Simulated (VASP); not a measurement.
# CsO (Immm) in VASP: relaxation of cell and atoms with r2SCAN

Aim: the relaxation of cell and atoms of CsO with r2SCAN.

Everything below comes from runs of VASP 6.6.1. Logs are shortened: lines on timing, memory, paths and dates and some standing lists are left out, and cuts for length are marked.

**1. The cell of the first run**

Symmetry: Immm, No. 71, orthorhombic system. The conventional cell has a = 4.329 Å, b = 6.450 Å, c = 7.549 Å, α = 90.00°, β = 90.00°, γ = 90.00°. Within 3.9 Å of Cs (site symmetry mm2) lie 6 O at 2.95 to 3.13 Å and 6 Cs at 3.70 to 3.88 Å. Within 2.0 Å of O (site symmetry m2m) lie 1 O at 1.50 Å.

**2. Relaxation of cell and atoms, r2SCAN**

POSCAR reads:

```
CsO
1.0
   -2.1645283385      3.2247520959      3.7745525828
    2.1645283385     -3.2247520959      3.7745525828
    2.1645283385      3.2247520959     -3.7745525828
Cs O
2 2
Direct
    0.2547763790      0.2547763790      0.0000000000
    0.7452236210      0.7452236210      0.0000000000
    0.6161725342      0.0000000000      0.6161725342
    0.3838274658      0.0000000000      0.3838274658
```

INCAR.step1 reads:

```
SYSTEM = CsO
ALGO = Normal
EDIFF = 1E-4
ENCUT = 600
GGA = PE
ISMEAR = 0
KPAR = 4
LASPH = .True.
LCHARG = .False.
LREAL = .False.
LWAVE = .True.
NELM = 60
PREC = Accurate
SIGMA = 0.02
```

INCAR.step2 reads:

```
SYSTEM = CsO
ALGO = Normal
EDIFF = 1E-7
EDIFFG = -0.005
ENCUT = 600
IBRION = 2
ISIF = 3
ISMEAR = 0
ISTART = 1
KPAR = 4
LASPH = .True.
LCHARG = .False.
LMIXTAU = .True.
LREAL = .False.
LWAVE = .False.
METAGGA = R2SCAN
NELM = 60
NSW = 100
PREC = Accurate
SIGMA = 0.02
```

KPOINTS reads:

```
k-points
0
Gamma
  8 8 8
  0 0 0
```

Potentials or basis: VASP PAW PBE potentials, release 64 (Cs_sv, O).

Command:

```console
> cat potpaw_PBE.64/Cs_sv/POTCAR potpaw_PBE.64/O/POTCAR > POTCAR
> cp INCAR.step1 INCAR
> mpirun -np 4 vasp_std > vasp.out
> cp INCAR.step2 INCAR
> mpirun -np 4 vasp_std > vasp.out
```

OUTCAR:

```text
SYSTEM = CsO
   EDIFF = 1E-7
   EDIFFG = -0.005
   ENCUT = 600
   IBRION = 2
   ISIF = 3
   ISMEAR = 0
   ISTART = 1
   LASPH = .True.
   LREAL = .False.
   METAGGA = R2SCAN
   NELM = 60
   NSW = 100
   PREC = Accurate

 ion  position               nearest neighbor table
   1  0.255  0.255  0.000-
   2  0.745  0.745  0.000-
   3  0.616  0.000  0.616-   4 1.50
   4  0.384  0.000  0.384-   3 1.50

  LATTYP: Found a body centered orthorhombic cell.
 ALAT       =     4.3290566770
 B/A-ratio  =     1.4898174529
 C/A-ratio  =     1.7438222063

  Lattice vectors:

 A1 = (  -2.1645283385,   3.2247520959,   3.7745525828)
 A2 = (   2.1645283385,  -3.2247520959,   3.7745525828)
 A3 = (   2.1645283385,   3.2247520959,  -3.7745525828)

Analysis of symmetry for initial positions (statically):
=====================================================================
 Subroutine PRICEL returns:
 Original cell was already a primitive cell.

 Routine SETGRP: Setting up the symmetry group for a
 body centered orthorhombic supercell.

 Subroutine GETGRP returns: Found  8 space group operations
 (whereof  8 operations were pure point group operations)
 out of a pool of  8 trial point group operations.

The static configuration has the point symmetry D_2h.

Analysis of symmetry for dynamics (positions and initial velocities):
=====================================================================
 Subroutine PRICEL returns:
 Original cell was already a primitive cell.

 Routine SETGRP: Setting up the symmetry group for a
 body centered orthorhombic supercell.

 Subroutine GETGRP returns: Found  8 space group operations
 (whereof  8 operations were pure point group operations)
 out of a pool of  8 trial point group operations.

The dynamic configuration has the point symmetry D_2h.

 Subroutine INISYM returns: Found  8 space group operations
 (whereof  8 operations are pure point group operations),
 and found     1 'primitive' translations

----------------------------------------------------------------------------------------

                                     Primitive cell

  volume of cell :     105.3865

  direct lattice vectors                    reciprocal lattice vectors
    -2.164528338  3.224752096  3.774552583     0.000000000  0.155050678  0.132466031
[... 112 lines left out ...]
  Fermi-wavevector in a.u.,A,eV,Ry     =   1.076929  2.035100 15.779698  1.159775
  Thomas-Fermi vector in A             =   2.212826
   LORBIT       =      0    0 simple, 1 ext, 2 COOP (PROOUT), +10 PAW based schemes
   METAGGA = R2SCAN    functional components
   LHFCALC =     F    Hartree Fock is set to
   AEXX    =    0.0000 exact exchange contribution
   IVDW    =     0    specifies the selected vdW correction
   LEPSILON=     F    determine dielectric tensor
   LRPA    =     F    only Hartree local field effects (RPA)
 conjugate gradient relaxation of ions
 non-spin polarized calculation
 Gauss-broadening in eV      SIGMA  =   0.02
  energy-cutoff  :      600.00
  volume of cell :      105.39
 maximum number of plane-waves:      3536
 NGX is ok and might be reduce to    48
   NGX = 21   NGY = 21   NGZ = 21

--------------------------------------- Ionic step        1  -------------------------------------------

 number of electron      30.0000003 magnetization

 Free energy of the ion-electron system (eV)
  ---------------------------------------------------
  ext. energy  EPLUGINS =         0.00000000
  ---------------------------------------------------
  free energy    TOTEN  =       -66.59848418 eV

  energy without entropy =      -66.59848418  energy(sigma->0) =      -66.59848418

------------------------ aborting loop because EDIFF is reached ----------------------------------------

  FORCE on cell =-STRESS in cart. coord.  units (eV):
  Direction    XX          YY          ZZ          XY          YZ          ZX
  --------------------------------------------------------------------------------------
  -------------------------------------------------------------------------------------
  Total        0.0785494      0.3615333      0.0889317      0.0000000      0.0000000      0.0000000
  in kB        1.1941756      5.4963427      1.3520169      0.0000000      0.0000000      0.0000000
  external PRESSURE =       2.6808451 kB  Pullay stress =       0.0000000 kB
[... 95 lines left out ...]
  FREE ENERGIE OF THE ION-ELECTRON SYSTEM (eV)
  ---------------------------------------------------
  free  energy   TOTEN  =       -66.5999253477 eV

  energy  without entropy=      -66.5999253477  energy(sigma->0) =      -66.59992535

[... ionic steps 4 to 8 ...]

--------------------------------------- Ionic step        9  -------------------------------------------

 number of electron      30.0000001 magnetization

------------------------ aborting loop because EDIFF is reached ----------------------------------------
[... 71 lines left out ...]
--------------------------------------- Ionic step       11  -------------------------------------------

 number of electron      30.0000001 magnetization

 Free energy of the ion-electron system (eV)
  ---------------------------------------------------
  ext. energy  EPLUGINS =         0.00000000
  ---------------------------------------------------
  free energy    TOTEN  =       -66.60019791 eV

  energy without entropy =      -66.60019791  energy(sigma->0) =      -66.60019791

 E-fermi :   2.3254     XC(G=0):  -8.9596

 val. band max:        2.1764836268   @ k =   0.0000   0.0000   0.0000
 cond. band min:       4.3241493374   @ k =   0.1250  -0.1250   0.1250
 fundamental gap:      2.1476657107
 Fermi energy:         2.3254445435

 k-point     1 :       0.0000    0.0000    0.0000
  band No.  band energies     occupation
      1     -20.7617      2.00000
      2     -20.0688      2.00000
      3     -18.8556      2.00000
      4     -13.0994      2.00000
      5      -7.5590      2.00000
      6      -7.3329      2.00000
[... 505 lines left out ...]
      6      -7.3260      2.00000
[... 11 lines left out ...]
     18       6.7763      0.00000
     19       7.0697      0.00000

 [... further k-points ...]

------------------------ aborting loop because EDIFF is reached ----------------------------------------

  FORCE on cell =-STRESS in cart. coord.  units (eV):
  Direction    XX          YY          ZZ          XY          YZ          ZX
  --------------------------------------------------------------------------------------
  -------------------------------------------------------------------------------------
  Total       -0.0031286      0.0058264     -0.0011824      0.0000000      0.0000000      0.0000000
  in kB       -0.0474758      0.0884151     -0.0179427      0.0000000      0.0000000      0.0000000
  external PRESSURE =       0.0076656 kB  Pullay stress =       0.0000000 kB
[... 19 lines left out ...]
  FREE ENERGIE OF THE ION-ELECTRON SYSTEM (eV)
  ---------------------------------------------------
  free  energy   TOTEN  =       -66.6001979059 eV

  energy  without entropy=      -66.6001979059  energy(sigma->0) =      -66.60019791

 reached required accuracy - stopping structural energy minimisation
```

OUTCAR.step1:

```text
SYSTEM = CsO
   EDIFF = 1E-4
   ENCUT = 600
   GGA = PE
   ISMEAR = 0
   LASPH = .True.
   LREAL = .False.
   NELM = 60
[... 757 lines left out ...]
      0.00000      0.00000      5.62577         0.000000     -0.000000      0.049882
      0.00000      3.97401      0.00000         0.000000      0.312536     -0.000000
      0.00000      2.47550      0.00000         0.000000     -0.312536      0.000000
 -----------------------------------------------------------------------------------
    total drift:                               -0.000000     -0.000000      0.000000

  FREE ENERGIE OF THE ION-ELECTRON SYSTEM (eV)
  ---------------------------------------------------
  free  energy   TOTEN  =       -15.6537035722 eV

  energy  without entropy=      -15.6537035722  energy(sigma->0) =      -15.65370357
```

It took 24 min on 4 MPI ranks of AMD EPYC 9R45 (Zen 5), shared host; peak memory 0.48 GiB.

Results:

```yaml
Free_energy: -66.6002 eV
Relaxed_volume: 26.39 Å³/atom
Relaxed_cell: a = 5.420 Å, b = 5.420 Å, c = 5.420 Å, α = 132.91°, β = 106.90°, γ = 91.63°
Space_group_after_relaxing_to_0.1_Å: Immm (No. 71)
Energy_gained_by_relaxing: 0.4 meV/atom
Ionic_steps: 11
Pressure_after_relaxing: 0.0 GPa
Largest_force_after_relaxing: 0.005 eV/Å
Band_gap_on_the_k_mesh: 2.15 eV (least direct gap 2.28 eV)
```

Forces in eV/Å, atoms in the order of the input:
```
Cs   0.000  0.000 -0.001
Cs   0.000  0.000  0.001
O    0.000 -0.005  0.000
O    0.000  0.005  0.000
```

The path:
```csv
step,energy change (eV),largest force (eV/Å),pressure (GPa),volume (Å³)
1,0.0000,0.2316,0.27,105.39
2,0.0015,0.3276,-0.28,106.06
3,-0.0014,0.0352,0.04,105.66
4,-0.0016,0.0240,0.00,105.76
5,-0.0016,0.0116,-0.05,105.87
6,-0.0017,0.0088,-0.03,105.77
7,-0.0017,0.0086,0.02,105.53
8,-0.0017,0.0080,0.01,105.57
9,-0.0017,0.0303,-0.02,105.57
10,-0.0017,0.0059,0.00,105.57
11,-0.0017,0.0046,0.00,105.58
```

Final structure:
```
CELL_PARAMETERS angstrom
-2.16506 3.22755 3.77728
2.16506 -3.22755 3.77728
2.16506 3.22755 -3.77728
ATOMIC_POSITIONS crystal
Cs 0.25371 0.25371 0.00000
Cs 0.74629 0.74629 0.00000
O 0.61696 0.00000 0.61696
O 0.38304 0.00000 0.38304
```

Caveat: the PAW data sets were made with another functional, which shifts forces and pressure a little; spin-orbit coupling is left out, which moves the levels of the heavy elements. A k mesh can miss the band edges.
